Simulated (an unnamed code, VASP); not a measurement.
**BAs in two plane-wave programs**

Wanted: the spread between two codes on one cell, functional and k mesh. The cell is taken from a series of VASP runs on this material, whose earlier steps may have relaxed, scaled or displaced it; both programs get it as it stands.

Main program and level: unnamed code; plane waves, with VASP 6.6.1 beside it; zone-centre phonons at r2SCAN.

**1. Set-up**

The structure is cubic, space group F-43m (No. 216). The conventional cell has a = 4.787 Å, b = 4.787 Å, c = 4.787 Å, α = 90.00°, β = 90.00°, γ = 90.00°. As has 4 B at 2.07 Å nearest. Nearest to B lie 4 As at 2.07 Å. Farther neighbours are not listed.

**2. The unnamed code: zone-centre phonons, r2SCAN**

The unnamed code runs on its default PAW (the set named soft_2) files.

Second derivatives magnify differences that forces hide, and they need a tight electronic threshold.

The input, input.yaml:

```yaml
crystal:
  lattice:
    - [0.0, 2.393284429, 2.393284429]
    - [2.393284429, 0.0, 2.393284429]
    - [2.393284429, 2.393284429, 0.0]
  atoms:
    - { symbol: As, position: [0.75, 0.75, 0.75] }
    - { symbol: B, position: [0.0, 0.0, 0.0] }
hamiltonian:
  xc: r2scan
  pseudopotentials: { kind: paw }
kpoints:
  mp_grid: { grid: [8, 8, 8] }
scf:
  occupations: { method: gaussian, width: 0.03 }
phonons:
  method: dfpt
  qpoints: [[0, 0, 0]]
```

Run with:

```console
$ dft run input.yaml --threads 4 --pin off --max-ram 9216MiB --backend cpu --events-out ev --progress --plain --runs-dir out
```

Numbers of over 12 decimals in the logs are rounded to 6 here.

The program printed:

```text
Engine: dft, aarch64-unknown-linux-gnu
Pseudopotentials: kind: paw
Pseudopotential: As, paw, valence charge 15, recommended cutoff 500 eV (meta_gga), As.paw
Pseudopotential: B, paw, valence charge 3, recommended cutoff 500 eV (meta_gga), B.paw
Functional definition: r2SCAN
  parameter k0 = 0.174
  parameter k1 = 0.065
  parameter a1 = 4.9479
  exchange = r2scan_x(k0 = k0, k1 = k1, a1 = a1)
  correlation = r2scan_c
Crystal: 2 atoms, lattice volume = 27.417 Å³
Basis set: ecut = 500 eV, 725 PW (Γ), exchange–correlation on 125×125×125 points (125 copies of the dense FFT grid, shifted against one another)
Bands: 13, of which v1, the nominal top of the filled ones, is band 9 counted from 1 (8 counted from 0)
Symmetry: 24 space group operations
k-points: 95 of 512 (irreducible under 4 space group operations, time reversal used)
Non-local potential: As, projectors of the file, l = 0: 2, l = 1: 2, l = 2: 3, l = 3: 1
Non-local potential: B, projectors of the file, l = 0: 2, l = 1: 2, l = 2: 1
PAW form: soft (Blöchl's): semilocal exchange-correlation on the pseudo side does not see the compensation charge
PAW frozen core: As, regenerated for the run's functional (the file was generated under x = pbe(κ = 0.804, μ = 0.219515), c = pbe(β = 0.066725))
PAW frozen core: B, regenerated for the run's functional (the file was generated under x = pbe(κ = 0.804, μ = 0.219515), c = pbe(β = 0.066725))
PAW one-centre angular grid: As, 590 points (default); XC on 160 Gauss nodes
PAW one-centre angular grid: B, 302 points (default); XC on 160 Gauss nodes
Initial density: superposition of atomic densities (neutral atoms: chi_scale 0, normalization atom), corrected by the library's trained network
Initial wavefunctions: pseudopotential atomic-orbital guess
Functional: x = r2scan, c = r2scan; τ floored in thin density (d = 2e-4 eV/Å³)
SCF iter   1: F=—  HF=-5021.315326 eV  |F-HF|=—  |Δ(HF+E_count)|=         —  Δρ=5.88e-3  dr2=1.05e-2  dr2_τ=9.39e-2  ethr=1.77e-3  ⟨swp⟩=5.8  Hψ=7148  notcnv=0
preconditioner: auto → none  [insulator: Δε(μ)=1.357 eV  Ē_g=13.146 eV  σ=0.030 eV  W_gap=1.00  n_scr=8 (ndim 8)  ℏωp=20.1 eV  f_vac=0.001  D(μ)=0.00/eV (n_scr^D=0)  ε∞_Penn≈3.3]
SCF iter   2: F=—  HF=-5021.339418 eV  |F-HF|=—  |Δ(HF+E_count)|=   2.41e-2  Δρ=2.43e-3  dr2=8.71e-4  dr2_τ=1.14e-4  ethr=5.86e-5  ⟨swp⟩=2.4  Hψ=3267  notcnv=0
SCF iter   3: F=—  HF=-5021.339492 eV  |F-HF|=—  |Δ(HF+E_count)|=   7.47e-5  Δρ=1.32e-3  dr2=2.13e-4  dr2_τ=3.16e-6  ethr=4.84e-6  ⟨swp⟩=2.0  Hψ=2086  notcnv=0
SCF iter   4: F=—  HF=-5021.339555 eV  |F-HF|=—  |Δ(HF+E_count)|=   6.26e-5  Δρ=1.29e-4  dr2=2.24e-6  dr2_τ=1.12e-7  ethr=1.18e-6  ⟨swp⟩=1.0  Hψ=1235  notcnv=0
SCF iter   5: F=—  HF=-5021.339555 eV  |F-HF|=—  |Δ(HF+E_count)|=   7.88e-8  Δρ=2.04e-5  dr2=5.40e-8  dr2_τ=2.64e-9  ethr=1.25e-8  ⟨swp⟩=2.0  Hψ=1504  notcnv=0
SCF iter   6: F=—  HF=-5021.339555 eV  |F-HF|=—  |Δ(HF+E_count)|=  9.91e-10  Δρ=7.43e-6  dr2=9.73e-9  dr2_τ=2.94e-10  ethr=3.00e-10  ⟨swp⟩=2.0  Hψ=2090  notcnv=0
SCF iter   7: F=—  HF=-5021.339555 eV  |F-HF|=—  |Δ(HF+E_count)|=   4.21e-9  Δρ=1.41e-6  dr2=5.16e-10  dr2_τ=1.38e-11  ethr=5.41e-11  ⟨swp⟩=2.0  Hψ=1583  notcnv=0
SCF iter   8: F=—  HF=-5021.339555 eV  |F-HF|=—  |Δ(HF+E_count)|=  1.34e-10  Δρ=2.09e-7  dr2=1.24e-11  dr2_τ=5.46e-13  ethr=2.87e-12  ⟨swp⟩=2.0  Hψ=1482  notcnv=0
SCF iter   9: F=-5021.339555 eV  HF=-5021.339555 eV  |F-HF|=0.00e0  |Δ(HF+E_count)|=  1.82e-12  Δρ=1.36e-8  dr2=3.21e-14  dr2_τ=1.02e-15  ethr=1.00e-12  ⟨swp⟩=5.1  Hψ=4633  notcnv=0
SCF 1 converged in 9 iterations: F = -5021.339555 eV  dr2 = 3.21e-14
  greatest PAW one-centre occupation: 0.999 electrons in one spin orbital (limit 2), on the As atom at site 0 (counted from 0), in its partial waves of l = 2
DFPT response loops at Γ: preconditioner auto → none (the input reference at scf.mixing.eps_inf says where Resta's filter doesn't serve); β = 0.50; Broyden in place of MSR1
SCF converged after 9 iterations
Free energy (F): -5021.339555 eV
Harris-Foulkes:  -5021.339555 eV  (|F-HF|=0.00e0)
Internal energy: -5021.339555 eV  (E = F + TS)
E sigma→0 (E₀):  -5021.339555 eV
Fermi energy:    11.635702 eV
--- Per-component energies (eV) ---
  E_band       = -224.076593
  E_kinetic    = 151.347332
  E_local      = -1699.619442  (includes V_loc(G=0)·N_el)
  E_nonlocal   = -657.635693
  E_hartree    = 943.103510
  E_xc         = -105.576798
  E_vxc        = -125.510951  (∫ρ·V_xc dr)
  E_paw        = -1929.157616  (= ΣΔE_a)
  E_vpaw       = 214.889207  (= ΣTr[D̂ρ^β])
  E_aug_tail   = -0.000007  (compensation charges beyond the density's cutoff)
  E_vtau       = 6.245945  (kinetic-family band-sum trace: ∫τ·v_τ [+ j·A + Jᵃ·Aᵃ] dr)
  E_ewald      = -1722.324990
  E_core_change = -1.475850  (= ΣΔE_core)
  E_smearing   = -0.000000  (= −TS)
  E_closure    = 0.000000  (closes the sum)
  Σ components = -5021.339555   (vs F -5021.339555, Δ=0.00e0)
--- Band table (eV; the first three rows and the last of 95) ---
  k-point 0: bands = [... 5 lower, -5.1654, 10.9422, 10.9422, 10.9422, 14.3769, 14.3769, 14.3769, 15.9816]
  k-point 1: bands = [... 5 lower, -4.8975, 8.8766, 10.4773, 10.4773, 14.5810, 14.9911, 14.9911, 17.3063]
  k-point 2: bands = [... 5 lower, -4.1174, 5.7668, 9.7248, 9.7248, 14.2614, 15.8460, 15.8460, 19.4326]
  k-point 94: bands = [... 5 lower, -0.5715, 2.3656, 5.2431, 5.5426, 16.6420, 17.3719, 18.1259, 18.3159]
--- Phonons (Γ-DFPT): 2 representative perturbations + reference, on 95 of 512 k-points (Σ response iterations 11) ---
  k mesh reduced under 4 symmetry operations, with k and −k counted as one. Each operation leaves every solved perturbation unchanged. A smaller set is not considered because the functional reads the kinetic-energy density
  ASR residual: 2.145e-4 → 0.000e0 eV/Å²; symmetrization residual: 2.180e-6 eV/Å²
  ASR residual per site (eV/Å²): 6.74e-5 2.15e-4
  Γ frequencies (cm⁻¹): 0.00 0.00 0.00 696.21 696.21 696.21
  non-analytic LO–TO correction: not included (Born effective charges unavailable; polar crystals: no LO–TO splitting at Γ)
--- Phonons (arbitrary-q DFPT): 1 explicit q-point ---
  q = [0, 0, 0] (of the zone-centre solve; hermiticity 2.59e-7, symmetrization 2.15e-13): -0.00 -0.00 0.00 696.21 696.21 696.21
  sum rule: each row above includes the acoustic sum rule's correction from the zone centre's row sums; it moved no ω² by more than (2.32 cm⁻¹)²
```

Wall time 19 s (4 threads of Arm Neoverse N1, shared host); peak memory 0.79 GiB.

**3. VASP: zone-centre phonons, r2SCAN**

The same cell, functional, mesh and smearing now go to VASP, with its own data sets and cutoff.

Lines of VASP's logs that name or quote its potential files are left out.

The input, INCAR:

```
SYSTEM = BAs
PREC = Accurate
ENCUT = 450
EDIFF = 1E-08
NELM = 100
ISMEAR = 0
SIGMA = 0.03
LREAL = .FALSE.
ALGO = Normal
METAGGA = R2SCAN
LASPH = .TRUE.
NBANDS = 10
LORBIT = 11
LWAVE = .FALSE.
LCHARG = .FALSE.
KPAR = 2
IBRION = 6
NFREE = 2
POTIM = 0.015
NSW = 1
ISIF = 2
```

The input, POSCAR:

```
BAs
1.0
    0.0000000000      2.3932844290      2.3932844290
    2.3932844290      0.0000000000      2.3932844290
    2.3932844290      2.3932844290      0.0000000000
As B
1 1
Direct
    0.7500000000      0.7500000000      0.7500000000
    0.0000000000      0.0000000000      0.0000000000
```

The input, KPOINTS:

```
Automatic mesh
0
Gamma
8 8 8
0 0 0
```

The projector-augmented-wave data sets are As and B (PBE family, release 64).

Run with:

```console
$ mpirun -np 2 vasp_std
```

The program printed:

```text
[banner, memory and clock lines left out]
running    2 mpi-ranks, on    1 nodes
 distrk:  each k-point on    1 cores,    2 groups
 distr:  one band on    1 cores,    1 groups

 POSCAR found type information on POSCAR AsB
 POSCAR found :  2 types and       2 ions
|                                                                             |
|               ----> ADVICE to this user running VASP <----                  |
|                                                                             |
|     You enforced a specific xc type in the INCAR file but a different       |
|     [... a line on the potential file left out ...]
|     I HOPE YOU KNOW WHAT YOU ARE DOING!                                     |
|                                                                             |

 LDA part: xc-table for (None), standard interpolation
 POSCAR, INCAR and KPOINTS ok, starting setup
 FFT: planning ... GRIDC
 FFT: planning ... GRID_SOFT
 FFT: planning ... GRID
 WAVECAR not read
 entering main loop
       N       E                     dE             d eps       ncg     rms          rms(c)
DAV:   1     0.192804431320E+00    0.19280E+00   -0.36508E+03   580   0.649E+02
DAV:   2    -0.231914351671E+02   -0.23384E+02   -0.22153E+02   828   0.106E+02
DAV:   3    -0.238409000138E+02   -0.64946E+00   -0.64795E+00   686   0.169E+01
DAV:   4    -0.238425812658E+02   -0.16813E-02   -0.16812E-02   700   0.987E-01
DAV:   5    -0.238425837880E+02   -0.25222E-05   -0.25222E-05   708   0.391E-02    0.494E+00
DAV:   6    -0.222863561769E+02    0.15562E+01   -0.95741E-01   622   0.538E+00    0.279E+00
DAV:   7    -0.222546251793E+02    0.31731E-01   -0.18671E-01   710   0.238E+00    0.960E-01
DAV:   8    -0.222523713783E+02    0.22538E-02   -0.15818E-02   656   0.983E-01    0.914E-02
DAV:   9    -0.222525643203E+02   -0.19294E-03   -0.36031E-04   674   0.148E-01    0.459E-02
DAV:  10    -0.222526223972E+02   -0.58077E-04   -0.34847E-05   652   0.564E-02    0.159E-02
DAV:  11    -0.222526238410E+02   -0.14438E-05   -0.57918E-06   680   0.221E-02    0.641E-03
DAV:  12    -0.222526244117E+02   -0.57078E-06   -0.14654E-07   656   0.294E-03    0.667E-04
DAV:  13    -0.222526245603E+02   -0.14852E-06   -0.13900E-08   566   0.850E-04    0.791E-04
DAV:  14    -0.222526245414E+02    0.18817E-07   -0.73521E-10   380   0.250E-04    0.243E-05
DAV:  15    -0.222526245376E+02    0.38258E-08   -0.46725E-11   362   0.560E-05
   1 F= -.22252625E+02 E0= -.22252625E+02  d E =-.151275E-18
[...]
2 F= -.22250712E+02 E0= -.22250712E+02  d E =-.135686E-19
[...]
3 F= -.22250712E+02 E0= -.22250712E+02  d E =-.135710E-19
[...]
4 F= -.22250713E+02 E0= -.22250713E+02  d E =-.133799E-19
 Finite differences progress:
  Degree of freedom:   2/  2
  Displacement:        1/  2
  Total:               3/  4
 bond charge predicted
       N       E                     dE             d eps       ncg     rms          rms(c)
DAV:   1    -0.222502209728E+02    0.49181E-03   -0.48226E-01  1918   0.468E+00    0.139E-01
DAV:   2    -0.222507543162E+02   -0.53334E-03   -0.43648E-03  2322   0.479E-01    0.760E-02
DAV:   3    -0.222507014867E+02    0.52830E-04   -0.44485E-04  2158   0.135E-01    0.127E-02
DAV:   4    -0.222507099521E+02   -0.84654E-05   -0.27641E-05  2214   0.410E-02    0.716E-03
DAV:   5    -0.222507129328E+02   -0.29807E-05   -0.27942E-06  2090   0.160E-02    0.711E-04
DAV:   6    -0.222507128480E+02    0.84728E-07   -0.37356E-08  2536   0.137E-03    0.421E-04
DAV:   7    -0.222507128136E+02    0.34404E-07   -0.55211E-09  1332   0.579E-04    0.110E-04
DAV:   8    -0.222507128037E+02    0.99100E-08   -0.45454E-10  1212   0.177E-04
   5 F= -.22250713E+02 E0= -.22250713E+02  d E =-.134641E-19
 Finite differences progress:
  Degree of freedom:   2/  2
  Displacement:        2/  2
  Total:               4/  4
```

OUTCAR, selected parts (step 3):

```text
ion  position               nearest neighbor table
   1  0.750  0.750  0.750-   2 2.07   2 2.07   2 2.07   2 2.07
   2  0.000  0.000  0.000-   1 2.07   1 2.07   1 2.07   1 2.07

  LATTYP: Found a face centered cubic cell.
 ALAT       =     4.7865688580

 Subroutine GETGRP returns: Found 24 space group operations
 (whereof 24 operations were pure point group operations)

The static configuration has the point symmetry T_d .

 Found     29 irreducible k-points:

   k-points           NKPTS =     29   k-points in BZ     NKDIM =     29   number of bands    NBANDS=     10

   dimension x,y,z NGX =    24 NGY =   24 NGZ =   24
   dimension x,y,z NGXF=    48 NGYF=   48 NGZF=   48

   ENCUT  =  450.0 eV  33.07 Ry    5.75 a.u.   5.85  5.85  5.85*2*pi/ulx,y,z

   NELECT =       8.0000    total number of electrons

 k-points in reciprocal lattice and weights: Automatic mesh
   0.00000000  0.00000000  0.00000000       0.002
   0.12500000  0.00000000  0.00000000       0.016
   0.25000000  0.00000000  0.00000000       0.016
   0.37500000  0.00000000  0.00000000       0.016
   0.50000000  0.00000000  0.00000000       0.008
   0.12500000  0.12500000  0.00000000       0.012
   0.25000000  0.12500000  0.00000000       0.047
   0.37500000  0.12500000  0.00000000       0.047
   0.50000000  0.12500000  0.00000000       0.047
[...]
-0.37500000  0.50000000  0.12500000       0.023
  -0.25000000  0.50000000  0.25000000       0.012

 average (electrostatic) potential at core
       1 -53.3793       2 -28.2321

 E-fermi :   6.2483

 k-point     1 :       0.0000    0.0000    0.0000
  band No.  band energies     occupation
      1     -10.1443      2.00000
      2       5.8458      2.00000
      3       5.9589      2.00000
      4       6.0697      2.00000
      5       9.3105      0.00000
      6       9.3946      0.00000
      7       9.4818      0.00000
      8      11.0299      0.00000
      9      16.3031      0.00000
    ...

 k-point     2 :       0.1250    0.0000    0.0000
  band No.  band energies     occupation
      1      -9.8764      2.00000
      2       3.8501      2.00000
      3       5.4561      2.00000
      4       5.5847      2.00000
      5       9.6231      0.00000
      6       9.9395      0.00000
      7      10.0542      0.00000
      8      12.3438      0.00000
      9      17.2579      0.00000
    ...

 k-point     3 :       0.2500    0.0000    0.0000
  band No.  band energies     occupation
      1      -9.0961      2.00000
      2       0.7525      2.00000
      3       4.6983      2.00000
      4       4.8159      2.00000
      5       9.3016      0.00000
      6      10.7959      0.00000
      7      10.9375      0.00000
      8      14.4522      0.00000
      9      17.6721      0.00000
    ...

  Total        0.0026750      0.0059983      0.0059983      0.0000000      0.1000537      0.0000000
  in kB        0.1563253      0.3505314      0.3505314      0.0000000      5.8469700      0.0000000
  external PRESSURE =       0.2857960 kB  Pullay stress =       0.0000000 kB

  energy-cutoff  :      450.00
  volume of cell :       27.42
      direct lattice vectors                 reciprocal lattice vectors
     0.000000000  2.393284429  2.393284429    -0.208917918  0.208917918  0.208917918
     2.393284429  0.000000000  2.393284429     0.208917918 -0.208917918  0.208917918
     2.393284429  2.393284429  0.000000000     0.208917918  0.208917918 -0.208917918

 POSITION                                       TOTAL-FORCE (eV/Angst)
 -----------------------------------------------------------------------------------
      3.58993      3.58993      3.58993        -0.255016      0.000000      0.000000
     -0.01500      0.00000      0.00000         0.255016      0.000000      0.000000
 -----------------------------------------------------------------------------------
    total drift:                               -0.000207     -0.000001     -0.000001

  FREE ENERGIE OF THE ION-ELECTRON SYSTEM (eV)
  ---------------------------------------------------
  free  energy   TOTEN  =       -22.2507128037 eV

  energy  without entropy=      -22.2507128037  energy(sigma->0) =      -22.25071280

 Eigenvectors and eigenvalues of the dynamical matrix
 ----------------------------------------------------

   1 f  =   20.971903 THz   131.770355 2PiTHz  699.547395 cm-1    86.732784 meV
             X         Y         Z           dx          dy          dz
      3.589927  3.589927  3.589927     0.000000    0.355131   -0.000000
      0.000000  0.000000  0.000000     0.000000   -0.934817   -0.000000

   2 f  =   20.971903 THz   131.770355 2PiTHz  699.547395 cm-1    86.732784 meV
             X         Y         Z           dx          dy          dz
      3.589927  3.589927  3.589927     0.000000    0.000000   -0.355131
      0.000000  0.000000  0.000000     0.000000    0.000000    0.934817

   3 f  =   20.971903 THz   131.770355 2PiTHz  699.547395 cm-1    86.732784 meV
             X         Y         Z           dx          dy          dz
      3.589927  3.589927  3.589927     0.355131    0.000000   -0.000000
      0.000000  0.000000  0.000000    -0.934817    0.000000   -0.000000

   4 f/i=    0.000540 THz     0.003390 2PiTHz    0.017999 cm-1     0.002232 meV
             X         Y         Z           dx          dy          dz
      3.589927  3.589927  3.589927     0.079919    0.144879    0.920057
      0.000000  0.000000  0.000000     0.030361    0.055038    0.349524

   5 f/i=    0.000540 THz     0.003390 2PiTHz    0.017999 cm-1     0.002232 meV
             X         Y         Z           dx          dy          dz
      3.589927  3.589927  3.589927    -0.514917    0.776359   -0.077524
      0.000000  0.000000  0.000000    -0.195614    0.294934   -0.029451

   6 f/i=    0.000540 THz     0.003390 2PiTHz    0.017999 cm-1     0.002232 meV
             X         Y         Z           dx          dy          dz
      3.589927  3.589927  3.589927    -0.776116   -0.500159    0.146174
      0.000000  0.000000  0.000000    -0.294841   -0.190007    0.055531

 ELASTIC MODULI CONTR FROM IONIC RELAXATION (kBar)
 Direction    XX          YY          ZZ          XY          YZ          ZX
 --------------------------------------------------------------------------------
 XX          -0.0000     -0.0000     -0.0000      0.0000     -0.0000      0.0000
 YY          -0.0000     -0.0000     -0.0000      0.0000      0.0000      0.0000
 ZZ          -0.0000     -0.0000     -0.0000      0.0000      0.0000      0.0000
 XY           0.0000      0.0000      0.0000   -152.9583      0.0000      0.0000
 YZ          -0.0000      0.0000      0.0000      0.0000   -152.9583      0.0000
 ZX           0.0000      0.0000      0.0000      0.0000      0.0000   -152.9583
 --------------------------------------------------------------------------------

 total charge
# of ion       s       p       d       tot
------------------------------------------
    1        1.172   1.692   0.091   2.955
    2        0.668   1.158   0.000   1.827
--------------------------------------------------
tot          1.840   2.851   0.091   4.782

[... 3 further parts left out ...]
```

The last energy, forces, stress and levels in OUTCAR belong to the last displaced cell, not to the cell of POSCAR.

**4. Comparison**

Known differences besides the potentials themselves: VASP keeps PBE cores, the unnamed code makes them for the functional; the data sets hold 18 valence electrons in the unnamed code (default PAW (the set named soft_2) files) and 8 in VASP; the cutoff is 500 eV in the unnamed code and 450 eV in VASP; VASP uses finite displacements, the unnamed code perturbation theory. Total energies have different zeros and are not compared.

The two programs side by side:

```tsv
quantity	unnamed code	VASP	difference
optical mode 1 to 3 (cm⁻¹)	696.2	699.5	-0.48 %
```

Modes are paired by rising frequency and degeneracy, not by their patterns, so a pair may still set unlike modes beside each other.

**5. Results**

```
r.m.s. difference of the optical zone-centre modes, each program's sorted by frequency (zone-centre phonons, r2SCAN) : 3.3 cm⁻¹
```

**Reading.** The r.m.s. difference of the optical zone-centre modes, each program's sorted by frequency is 3.3 cm⁻¹ (zone-centre phonons, r2SCAN). Such differences can come from data sets, numerical settings and the points named under the comparisons, not from the functional's error against experiment.

[Lines on the potential files, build, host, timing and source positions are cut from VASP's logs without a mark.]

[Logs are printed without paths, hosts, clocks, repeated set-up lines and the standing remarks that a program may print on its own settings, such as how far it seeks lower states.]

[Hosts, paths, dates, database ids (printed as entryN), source tags and the programs' standing remarks are cut or masked in the printed files.]
